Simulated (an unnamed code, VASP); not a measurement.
## Cross-check of Al2O3 (Corundum) between VASP and the unnamed code

One calculation is typed for both programs; each brings its own data sets. How far apart do they land? The cell is taken from a series of runs on this material, whose earlier steps may have relaxed, scaled, displaced or heated it; both programs get it as it stands.

Program: the unnamed code. Level of theory: plane waves, with VASP 6.6.1 beside it; PBEsol. Results are calculated unless marked as measured.

### Step 1. The structure

The structure is trigonal, space group R-3c (No. 167). Conventional cell: a = 4.774 Å, b = 4.774 Å, c = 13.015 Å, α = 90.00°, β = 90.00°, γ = 120.00°. Nearest to Al lie 6 O at 1.86 to 1.97 Å. Nearest to O lie 4 Al at 1.86 to 1.97 Å. Farther neighbours and most contacts between anions are not listed.

### Step 2. The unnamed code: dielectric response, PBEsol

The unnamed code runs on its default PAW (the set named soft_2) files.

The response to a field tests empty states and converges slowly with the mesh.

input.yaml reads:

```yaml
crystal:
  lattice:
    - [2.3868930501, 1.378073345, 4.3382164566]
    - [-2.3868930501, 1.378073345, 4.3382164566]
    - [0.0, -2.75614669, 4.3382164566]
  atoms:
    - { symbol: Al, position: [0.3520788689, 0.3520788689, 0.3520788689] }
    - { symbol: Al, position: [0.1479211311, 0.1479211311, 0.1479211311] }
    - { symbol: Al, position: [0.6479211311, 0.6479211311, 0.6479211311] }
    - { symbol: Al, position: [0.8520788689, 0.8520788689, 0.8520788689] }
    - { symbol: O, position: [0.5558604204, 0.9441395796, 0.25] }
    - { symbol: O, position: [0.25, 0.5558604204, 0.9441395796] }
    - { symbol: O, position: [0.9441395796, 0.25, 0.5558604204] }
    - { symbol: O, position: [0.4441395796, 0.0558604204, 0.75] }
    - { symbol: O, position: [0.75, 0.4441395796, 0.0558604204] }
    - { symbol: O, position: [0.0558604204, 0.75, 0.4441395796] }
kpoints:
  mp_grid: { grid: [6, 6, 6] }
hamiltonian:
  xc: pbesol
scf:
  occupations: { method: fixed }
output:
  eigenvalues: true
dielectric: {}
```

Command:

```console
dft run input.yaml --threads 8 --pin off --max-ram 16384MiB --backend cpu --events-out ev --progress --plain --runs-dir out
```

Numbers of over 12 decimals in the logs are rounded to 6 here.

Log:

```text
Engine: dft, aarch64-unknown-linux-gnu
Pseudopotentials: kind: paw
Pseudopotential: Al, paw, valence charge 3, recommended cutoff 420 eV (normal), Al.paw
Pseudopotential: O, paw, valence charge 6, recommended cutoff 420 eV (normal), O.paw
Functional definition: PBEsol
  exchange = pbesol_x
  correlation = pbesol_c
Crystal: 10 atoms, lattice volume = 85.619 Å³
Basis set: ecut = 420 eV, 1653 PW (Γ), exchange–correlation on 72×72×72 points (8 copies of the dense FFT grid, shifted against one another)
Bands: 34, of which v1, the nominal top of the filled ones, is band 24 counted from 1 (23 counted from 0)
Symmetry: 12 space group operations
k-points: 68 of 216 (irreducible under 2 space group operations, time reversal used)
Non-local potential: Al, projectors of the file, l = 0: 2, l = 1: 2, l = 2: 1
Non-local potential: O, projectors of the file, l = 0: 2, l = 1: 2, l = 2: 1
PAW form: soft (Blöchl's): semilocal exchange-correlation on the pseudo side does not see the compensation charge
PAW frozen core: Al, regenerated for the run's functional, and the local potential with it (the file was generated under x = pbe(κ = 0.804, μ = 0.219515), c = pbe(β = 0.066725))
PAW frozen core: O, regenerated for the run's functional, and the local potential with it (the file was generated under x = pbe(κ = 0.804, μ = 0.219515), c = pbe(β = 0.066725))
PAW one-centre angular grid: Al, 110 points (default); XC on 64 Gauss nodes
PAW one-centre angular grid: O, 110 points (default); XC on 64 Gauss nodes
Initial density: superposition of atomic densities (neutral atoms: chi_scale 0, normalization atom), corrected by the library's trained network
Initial wavefunctions: pseudopotential atomic-orbital guess
Functional: x = pbesol(κ = 0.804, μ = 0.123457), c = pbesol(β = 0.046)
SCF iter   1: F=—  HF=-5478.899103 eV  |F-HF|=—  |Δ(HF+E_count)|=         —  Δρ=1.61e-2  dr2=1.68e-1  ethr=1.77e-3  ⟨swp⟩=5.1  Hψ=9294  notcnv=0  defer=498
preconditioner: auto → Resta (q_TF=auto, 2.477 Å⁻¹)  ε∞=3.6  [insulator: Δε(μ)=5.916 eV  Ē_g=17.297 eV  n_scr=20 (ndim 8)  ℏωp=27.8 eV  f_vac=0.000  ε∞_Penn≈3.6]
SCF iter   2: F=—  HF=-5478.847874 eV  |F-HF|=—  |Δ(HF+E_count)|=   5.12e-2  Δρ=2.06e-3  dr2=1.59e-3  ethr=3.51e-4  ⟨swp⟩=2.6  Hψ=4301  notcnv=0  defer=537
SCF iter   3: F=—  HF=-5478.848057 eV  |F-HF|=—  |Δ(HF+E_count)|=   1.83e-4  Δρ=1.11e-3  dr2=5.44e-4  ethr=3.32e-6  ⟨swp⟩=2.0  Hψ=2627  notcnv=0  defer=544
SCF iter   4: F=—  HF=-5478.848134 eV  |F-HF|=—  |Δ(HF+E_count)|=   7.78e-5  Δρ=8.25e-5  dr2=5.05e-6  ethr=1.13e-6  ⟨swp⟩=2.3  Hψ=3344  notcnv=0  defer=534
SCF iter   5: F=—  HF=-5478.848139 eV  |F-HF|=—  |Δ(HF+E_count)|=   4.54e-6  Δρ=1.82e-5  dr2=2.01e-7  ethr=1.05e-8  ⟨swp⟩=2.6  Hψ=3739  notcnv=0  defer=377
SCF iter   6: F=—  HF=-5478.848139 eV  |F-HF|=—  |Δ(HF+E_count)|=   2.26e-8  Δρ=2.87e-6  dr2=9.10e-9  ethr=4.19e-10  ⟨swp⟩=2.7  Hψ=3559  notcnv=0  defer=336
SCF iter   7: F=—  HF=-5478.848139 eV  |F-HF|=—  |Δ(HF+E_count)|=   5.69e-9  Δρ=5.74e-7  dr2=2.32e-10  ethr=1.90e-11  ⟨swp⟩=2.5  Hψ=3776  notcnv=0  defer=336
SCF iter   8: F=-5478.848139 eV  HF=-5478.848139 eV  |F-HF|=0.00e0  |Δ(HF+E_count)|=  1.23e-10  Δρ=9.88e-8  dr2=6.94e-12  ethr=1.00e-12  ⟨swp⟩=11.8  Hψ=10916  notcnv=0
SCF 1 converged in 8 iterations: F = -5478.848139 eV  dr2 = 6.94e-12
  greatest PAW one-centre occupation: 0.857 electrons in one spin orbital (limit 2), on the O atom at site 9 (counted from 0), in its partial waves of l = 0
NSCF: frozen V_eff on 5 k-points
DFPT response loops at Γ: preconditioner auto → none (the input reference at scf.mixing.eps_inf says where Resta's filter doesn't serve); β = 0.50; Broyden in place of MSR1
SCF converged after 8 iterations
Free energy (F): -5478.848139 eV
Harris-Foulkes:  -5478.848139 eV  (|F-HF|=0.00e0)
Internal energy: -5478.848139 eV  (E = F + TS)
E sigma→0 (E₀):  -5478.848139 eV
Fermi energy:    7.540831 eV
--- Per-component energies (eV) ---
  E_band       = 58.025017
  E_kinetic    = 1178.156191
  E_local      = -1978.738277  (includes V_loc(G=0)·N_el)
  E_nonlocal   = 326.503046
  E_hartree    = 728.886080
  E_xc         = -605.828643
  E_vxc        = -692.598960  (∫ρ·V_xc dr)
  E_paw        = -2736.809876  (= ΣΔE_a)
  E_vpaw       = -233.084379  (= ΣTr[D̂ρ^β])
  E_aug_tail   = 0.015146  (compensation charges beyond the density's cutoff)
  E_ewald      = -2391.320090
  E_core_change = 0.288284  (= ΣΔE_core)
  E_smearing   = -0.000000  (= −TS)
  E_closure    = 0.000000  (closes the sum)
  Σ components = -5478.848139   (vs F -5478.848139, Δ=0.00e0)
--- Band table (eV; the first three rows and the last of 68) ---
  k-point 0: bands = [... 20 lower, 7.0439, 7.5032, 7.5032, 7.5408, 13.5712, 16.4572, 18.1406, 18.8899, ... 6 higher]
  k-point 1: bands = [... 20 lower, 6.8516, 7.1949, 7.4638, 7.4928, 14.2063, 16.9656, 17.7016, 18.5148, ... 6 higher]
  k-point 2: bands = [... 20 lower, 6.6925, 6.9949, 7.3153, 7.3586, 15.5188, 17.1780, 17.4852, 17.8717, ... 6 higher]
  k-point 67: bands = [... 20 lower, 7.1666, 7.1666, 7.1666, 7.1666, 16.0156, 16.0156, 18.4558, 18.4558, ... 6 higher]
--- Dielectric response (ions clamped): 2 representative field directions + reference, on 68 of 216 k-points (Σ response iterations 15) ---
  k mesh reduced under 2 symmetry operations, with k and −k counted as one. Each operation leaves every solved perturbation unchanged. A smaller set is not considered because the run solves the response to a homogeneous field
  ε∞ (high-frequency dielectric tensor):
        3.295562    -0.000000     0.000000
       -0.000000     3.295562     0.000000
        0.000000     0.000000     3.257128
  Born effective charges Z* (e; rows j = field, columns β = displacement):
    site 0:
         2.98073   -0.03049    0.00000
         0.03049    2.98073    0.00000
         0.00000    0.00000    2.94699
    site 1:
         2.98073    0.03049    0.00000
        -0.03049    2.98073    0.00000
         0.00000    0.00000    2.94699
    site 2:
         2.98073   -0.03049    0.00000
         0.03049    2.98073    0.00000
         0.00000    0.00000    2.94699
    site 3:
         2.98073    0.03049    0.00000
        -0.03049    2.98073    0.00000
         0.00000    0.00000    2.94699
    site 4:
        -2.08818    0.00000   -0.00000
         0.00000   -1.88613    0.27216
        -0.00000    0.36580   -1.96466
    site 5:
        -1.93664    0.08749   -0.23570
         0.08749   -2.03767   -0.13608
        -0.31679   -0.18290   -1.96466
    site 6:
        -1.93664   -0.08749    0.23570
        -0.08749   -2.03767   -0.13608
         0.31679   -0.18290   -1.96466
    site 7:
        -2.08818    0.00000   -0.00000
         0.00000   -1.88613    0.27216
        -0.00000    0.36580   -1.96466
    site 8:
        -1.93664    0.08749   -0.23570
         0.08749   -2.03767   -0.13608
        -0.31679   -0.18290   -1.96466
    site 9:
        -1.93664   -0.08749    0.23570
        -0.08749   -2.03767   -0.13608
         0.31679   -0.18290   -1.96466
  Z* charge neutrality: 7.263e-5 e pre-enforcement
  k-mesh period / interband length: 28.6 Å / 1.27 Å = 22.49 at k = (0.0000, 0.0000, 0.0000), direct gap 6.030 eV — 14 or more, which is no proof of convergence
```

Wall time 27 s (8 threads of Arm Neoverse N1, shared host); peak memory 0.98 GiB.

(Continued in part 2 of 2.)

[Lines on the potential files, build, host, timing and source positions are cut from VASP's logs without a mark.]

[Logs are printed without paths, hosts, clocks, repeated set-up lines and the standing remarks that a program may print on its own settings, such as how far it seeks lower states.]

[Hosts, paths, dates, database ids (printed as entryN), source tags and the programs' standing remarks are cut or masked in the printed files.]

[VASP runs that did not converge can be left out without a line of their own.]
